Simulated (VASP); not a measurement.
# Ca3SbAs (Pm) in VASP: single point with PBEsol

Aim: the single point of Ca3SbAs with PBEsol.

Everything below comes from runs of VASP 6.6.1. Logs are shortened: lines on timing, memory, paths and dates and some standing lists are left out, and cuts for length are marked.

## (1) The cell of the first run

The structure is monoclinic, space group Pm (No. 6). Conventional cell: a = 5.490 Å, b = 5.490 Å, c = 5.490 Å, α = 90.00°, β = 90.00°, γ = 90.00°. Within 3.6 Å of Ca (site symmetry m) lie 2 As at 2.74 to 2.79 Å and 2 Sb at 3.43 Å and 1 Ca at 3.44 Å. Ca (site symmetry m) has 2 As at 2.72 to 2.82 Å and 8 Ca at 3.44 to 4.32 Å and 4 Sb at 3.53 to 4.32 Å within 4.4 Å. Within 4.5 Å of Ca (site symmetry m) lie 2 As at 2.77 Å and 4 Sb at 3.31 to 4.50 Å and 8 Ca at 3.71 to 4.11 Å. Within 5.1 Å of Sb (site symmetry m) lie 12 Ca at 3.31 to 4.50 Å and 8 As at 4.44 to 5.08 Å. Within 3.6 Å of As (site symmetry m) lie 6 Ca at 2.72 to 2.82 Å.

## (2) Single point, PBEsol

File INCAR:

```
SYSTEM = Ca3SbAs
ALGO     = Normal         ! electronic algorithm
EDIFF    = 1E-7           ! SCF threshold, eV
ENCUT    = 520            ! plane-wave cutoff, eV
GGA      = PS             ! functional
ISIF     = 2              ! what is computed and relaxed
ISMEAR   = 0              ! smearing method
LASPH    = .TRUE.         ! aspherical terms in the spheres
LCHARG   = .TRUE.         ! write CHGCAR
LELF     = .TRUE.         ! ELF
LREAL    = .FALSE.        ! projectors in reciprocal space
LVHAR    = .TRUE.       
LWAVE    = .FALSE.        ! write WAVECAR
NBANDS   = 28             ! bands
NELM     = 100            ! most SCF steps
PREC     = Accurate       ! precision mode
SIGMA    = 0.01           ! smearing width, eV
```

File KPOINTS:

```
k-points
0
G
  3 3 3
  0 0 0
```

File POSCAR:

```
Ca3SbAs
1.0
    5.4900000000      0.0000000000      0.0000000000
    0.0000000000      5.4900000000      0.0000000000
    0.0000000000      0.0000000000      5.4900000000
Ca Sb As
3 1 1
Direct
   -0.0004088482      0.5486729744      0.5000000000
    0.5626219935     -0.0021505888      0.5000000000
    0.4872833200      0.5489165923      0.0000000000
   -0.0391791076     -0.0788507598      0.0000000000
    0.4951466423      0.4888757820      0.5000000000
```

Potentials or basis: VASP PAW PBE potentials, release 64 (Ca_sv, Sb, As).

Started as:

```bash
$ cat potpaw_PBE.64/Ca_sv/POTCAR potpaw_PBE.64/Sb/POTCAR potpaw_PBE.64/As/POTCAR > POTCAR
$ mpirun -np 1 vasp_std > vasp.out
```

OUTCAR:

```text
SYSTEM = Ca3SbAs
   EDIFF = 1E-7
   ENCUT = 520
   GGA = PS
   ISIF = 2
   ISMEAR = 0
   LASPH = .TRUE.
   LREAL = .FALSE.
   NELM = 100
   PREC = Accurate

 ion  position               nearest neighbor table
   1  1.000  0.549  0.500-   5 2.74   5 2.79   4 3.43   4 3.43
   2  0.563  0.998  0.500-   5 2.72   5 2.82
   3  0.487  0.549  0.000-   5 2.77   5 2.77   4 3.31
   4  0.961  0.921  0.000-   3 3.31   1 3.43   1 3.43
   5  0.495  0.489  0.500-   2 2.72   1 2.74   3 2.77   3 2.77   1 2.79   2 2.82

  LATTYP: Found a simple cubic cell.
 ALAT       =     5.4900000000

  Lattice vectors:

 A1 = (   5.4900000000,   0.0000000000,   0.0000000000)
 A2 = (   0.0000000000,   5.4900000000,   0.0000000000)
 A3 = (   0.0000000000,   0.0000000000,   5.4900000000)

Analysis of symmetry for initial positions (statically):
=====================================================================
 Subroutine PRICEL returns:
 Original cell was already a primitive cell.

 Routine SETGRP: Setting up the symmetry group for a
 simple cubic supercell.

 Subroutine GETGRP returns: Found  2 space group operations
 (whereof  2 operations were pure point group operations)
 out of a pool of 48 trial point group operations.

The static configuration has the point symmetry C_1h.

Analysis of symmetry for dynamics (positions and initial velocities):
=====================================================================
 Subroutine PRICEL returns:
 Original cell was already a primitive cell.

 Routine SETGRP: Setting up the symmetry group for a
 simple cubic supercell.

 Subroutine GETGRP returns: Found  2 space group operations
 (whereof  2 operations were pure point group operations)
 out of a pool of 48 trial point group operations.

The dynamic configuration has the point symmetry C_1h.

 Subroutine INISYM returns: Found  2 space group operations
 (whereof  2 operations are pure point group operations),
 and found     1 'primitive' translations

----------------------------------------------------------------------------------------

                                     Primitive cell

  volume of cell :     165.4691

  direct lattice vectors                    reciprocal lattice vectors
     5.490000000  0.000000000  0.000000000     0.182149362  0.000000000  0.000000000
     0.000000000  5.490000000  0.000000000     0.000000000  0.182149362  0.000000000
     0.000000000  0.000000000  5.490000000     0.000000000  0.000000000  0.182149362

  length of vectors
     5.490000000  5.490000000  5.490000000     0.182149362  0.182149362  0.182149362

  position of ions in fractional coordinates (direct lattice)
     0.999591152  0.548672974  0.500000000
     0.562621994  0.997849411  0.500000000
     0.487283320  0.548916592  0.000000000
     0.960820892  0.921149240  0.000000000
     0.495146642  0.488875782  0.500000000

  ion indices of the primitive-cell ions
   primitive index   ion index
                 1           1
                 2           2
                 3           3
                 4           4
                 5           5

----------------------------------------------------------------------------------------

 KPOINTS: k-points

Automatic generation of k-mesh.
 Grid dimensions read from file:
 generate k-points for:    3    3    3

 Generating k-lattice:

  Cartesian coordinates                     Fractional coordinates (reciprocal lattice)
     0.060716454  0.000000000  0.000000000     0.333333333  0.000000000  0.000000000
     0.000000000  0.060716454  0.000000000     0.000000000  0.333333333  0.000000000
     0.000000000  0.000000000  0.060716454     0.000000000  0.000000000  0.333333333

  Length of vectors
     0.060716454  0.060716454  0.060716454

  Shift w.r.t. Gamma in fractional coordinates (k-lattice)
     0.000000000  0.000000000  0.000000000

 Subroutine IBZKPT returns following result:
 ===========================================

 Found     10 irreducible k-points:

 Following reciprocal coordinates:
            Coordinates               Weight
  0.000000  0.000000  0.000000      1.000000
  0.333333  0.000000  0.000000      2.000000
  0.000000  0.333333  0.000000      2.000000
  0.000000  0.000000  0.333333      2.000000
  0.333333  0.333333  0.000000      2.000000
  0.000000  0.333333  0.333333      4.000000
  0.333333  0.000000  0.333333      4.000000
 -0.333333  0.333333  0.000000      2.000000
  0.333333  0.333333  0.333333      4.000000
 -0.333333  0.333333  0.333333      4.000000
   k-points           NKPTS =     10   k-points in BZ     NKDIM =     10   number of bands    NBANDS=     28
   number of dos      NEDOS =    301   number of ions     NIONS =      5
   total plane-waves  NPLWV =  74088
   dimension x,y,z NGX =    42 NGY =   42 NGZ =   42
   dimension x,y,z NGXF=    84 NGYF=   84 NGZF=   84
   ions per type =               3   1   1
   NGX,Y,Z   is equivalent  to a cutoff of  12.72, 12.72, 12.72 a.u.
   NGXF,Y,Z  is equivalent  to a cutoff of  25.44, 25.44, 25.44 a.u.
 SYSTEM =  Ca3SbAs
   PREC   = accura    normal or accurate (medium, high low for compatibility)
   ISTART =      0    job   : 0-new  1-cont  2-samecut
   ICHARG =      2    charge: 1-file 2-atom 10-const
   ISPIN  =      1    spin polarized calculation?
   LNONCOLLINEAR =      F non collinear calculations
   LSORBIT =      F    spin-orbit coupling
   LASPH  =      T    aspherical Exc in radial PAW
   ENCUT  =  520.0 eV  38.22 Ry    6.18 a.u.  10.21 10.21 10.21*2*pi/ulx,y,z
   NELM   =    100;   NELMIN=  2; NELMDL= -5     # of ELM steps
   EDIFF  = 0.1E-06   stopping-criterion for ELM
   LREAL  =      F    real-space projection
   EDIFFG = 0.1E-05   stopping-criterion for IOM
   NSW    =      0    number of steps for IOM
   IBRION =     -1    ionic relax: 0-MD 1-quasi-New 2-CG
   NFREE  =      0    steps in history (QN), initial steepest desc. (CG)
   ISIF   =      2    stress and relaxation
   ISYM   =      2    0-nonsym 1-usesym 2-fastsym
   POTIM  = 0.5000    time-step for ionic-motion
   TEBEG  =    0.0;   TEEND  =   0.0 temperature during run
   PSTRESS=    0.0 pullay stress
   NELECT =      40.0000    total number of electrons
   NUPDOWN=      -1.0000    fix difference up-down
   EMIN   =  10.00;   EMAX   =-10.00  energy-range for DOS
   EFERMI =   0.00;   METHOD = LEGACY
   ISMEAR =     0;   SIGMA  =   0.01  broadening in eV -4-tet -1-fermi 0-gaus
   EFERMI_NEDOS =   21; number of points for ismear=-14 and -15
   IALGO  =     38    algorithm
   IMIX   =      4    mixing-type and parameters
     AMIX     =   0.40;   BMIX     =  1.00
     AMIX_MAG =   1.60;   BMIX_MAG =  1.00
  volume/ion in A,a.u.               =      33.09       223.33
  Fermi-wavevector in a.u.,A,eV,Ry     =   1.019818  1.927176 14.150438  1.040028
  Thomas-Fermi vector in A             =   2.153353
   LORBIT       =      0    0 simple, 1 ext, 2 COOP (PROOUT), +10 PAW based schemes
   GGA     = PS    functional components
   LHFCALC =     F    Hartree Fock is set to
   AEXX    =    0.0000 exact exchange contribution
   IVDW    =     0    specifies the selected vdW correction
   LEPSILON=     F    determine dielectric tensor
   LRPA    =     F    only Hartree local field effects (RPA)
 non-spin polarized calculation
 Gauss-broadening in eV      SIGMA  =   0.01
  energy-cutoff  :      520.00
  volume of cell :      165.47
 maximum number of plane-waves:      4492
 NGX is ok and might be reduce to    42
   NGX = 21   NGY = 21   NGZ = 21

 number of electron      40.0000004 magnetization

 Free energy of the ion-electron system (eV)
  ---------------------------------------------------
  ext. energy  EPLUGINS =         0.00000000
  ---------------------------------------------------
  free energy    TOTEN  =       -20.66532011 eV

  energy without entropy =      -20.66532011  energy(sigma->0) =      -20.66532011

 E-fermi :   2.5638     XC(G=0):  -8.4739

 val. band max:        2.4687944986   @ k =   0.0000   0.0000   0.0000
 cond. band min:       3.4434790535   @ k =   0.0000   0.0000   0.0000
 fundamental gap:      0.9746845549
 Fermi energy:         2.5638427380

 k-point     1 :       0.0000    0.0000    0.0000
  band No.  band energies     occupation
      1     -38.2379      2.00000
      2     -38.0804      2.00000
      3     -38.0194      2.00000
      4     -19.4103      2.00000
      5     -19.3661      2.00000
      6     -19.3499      2.00000
[... 20 lines left out ...]
     27       6.4526      0.00000
     28       6.4873      0.00000

 k-point     2 :       0.3333    0.0000    0.0000
  band No.  band energies     occupation
      1     -38.2377      2.00000
      2     -38.0802      2.00000
      3     -38.0198      2.00000
      4     -19.4052      2.00000
      5     -19.3643      2.00000
      6     -19.3405      2.00000
[... 20 lines left out ...]
     27       6.1480      0.00000
     28       6.3972      0.00000

 k-point     3 :       0.0000    0.3333    0.0000
  band No.  band energies     occupation
      1     -38.2376      2.00000
      2     -38.0807      2.00000
      3     -38.0195      2.00000
      4     -19.4066      2.00000
      5     -19.3601      2.00000
      6     -19.3381      2.00000
[... 20 lines left out ...]
     27       6.2914      0.00000
     28       6.4931      0.00000

 k-point     4 :       0.0000    0.0000    0.3333
  band No.  band energies     occupation
      1     -38.2377      2.00000
      2     -38.0799      2.00000
      3     -38.0201      2.00000
      4     -19.4091      2.00000
      5     -19.3626      2.00000
      6     -19.3448      2.00000
[... 144 lines left out ...]
     27       6.0081      0.00000
     28       6.5213      0.00000

 k-point     9 :       0.3333    0.3333    0.3333
  band No.  band energies     occupation
      1     -38.2373      2.00000
      2     -38.0802      2.00000
      3     -38.0201      2.00000
      4     -19.4183      2.00000
      5     -19.3703      2.00000
      6     -19.3614      2.00000
[... 20 lines left out ...]
     27       6.0393      0.00000
     28       6.1565      0.00000

 k-point    10 :      -0.3333    0.3333    0.3333
  band No.  band energies     occupation
      1     -38.2373      2.00000
      2     -38.0803      2.00000
      3     -38.0201      2.00000
      4     -19.4110      2.00000
      5     -19.3737      2.00000
      6     -19.3630      2.00000
[... 20 lines left out ...]
     27       5.8626      0.00000
     28       6.1420      0.00000

------------------------ aborting loop because EDIFF is reached ----------------------------------------

  FORCE on cell =-STRESS in cart. coord.  units (eV):
  Direction    XX          YY          ZZ          XY          YZ          ZX
  --------------------------------------------------------------------------------------
  -------------------------------------------------------------------------------------
  Total       -0.3193585      0.6522773     -1.2424038      0.3659094      0.0000000      0.0000000
  in kB       -3.0922315      6.3157628    -12.0297419      3.5429666      0.0000000      0.0000000
  external PRESSURE =      -2.9354035 kB  Pullay stress =       0.0000000 kB

 VOLUME and BASIS-vectors are now :
 -----------------------------------------------------------------------------
  energy-cutoff  :      520.00
  volume of cell :      165.47
      direct lattice vectors                 reciprocal lattice vectors
     5.490000000  0.000000000  0.000000000     0.182149362  0.000000000  0.000000000
     0.000000000  5.490000000  0.000000000     0.000000000  0.182149362  0.000000000
     0.000000000  0.000000000  5.490000000     0.000000000  0.000000000  0.182149362

 POSITION                                       TOTAL-FORCE (eV/Angst)
 -----------------------------------------------------------------------------------
      5.48776      3.01221      2.74500         0.009110     -0.012735      0.000000
      3.08879      5.47819      2.74500        -0.004216      0.015338      0.000000
      2.67519      3.01355      0.00000         0.003488     -0.008162      0.000000
      5.27491      5.05711      0.00000         0.006476      0.003853      0.000000
      2.71836      2.68393      2.74500        -0.014857      0.001705      0.000000
 -----------------------------------------------------------------------------------
    total drift:                                0.000273      0.000667      0.000000

  FREE ENERGIE OF THE ION-ELECTRON SYSTEM (eV)
  ---------------------------------------------------
  free  energy   TOTEN  =       -20.6653201129 eV

  energy  without entropy=      -20.6653201129  energy(sigma->0) =      -20.66532011
```

Run time: 37 s. Hardware: 1 thread of Intel Xeon 6975P-C (Granite Rapids), shared host; peak memory 0.27 GiB.

Results:

```
Free energy            : -20.6653 eV
Pressure               : -0.3 GPa
Largest force          : 0.016 eV/Å
Band gap on the k mesh : 0.97 eV
```

Forces on the atoms (eV/Å):
```
Ca   0.009 -0.013  0.000
Ca  -0.004  0.015  0.000
Ca   0.003 -0.008  0.000
Sb   0.006  0.004  0.000
As  -0.015  0.002  0.000
```

Levels at points of the mesh, in eV from the valence-band top:
```tsv
k point	band 17	band 18	band 19	band 20	band 21	band 22	band 23	band 24
(0.00, 0.00, 0.00)	-1.38	-0.15	-0.04	0.00	0.97	1.20	1.62	1.86
```

Caveat: the PAW data sets were made with another functional, which shifts forces and pressure a little; spin-orbit coupling is left out, which moves the levels of the heavy elements.
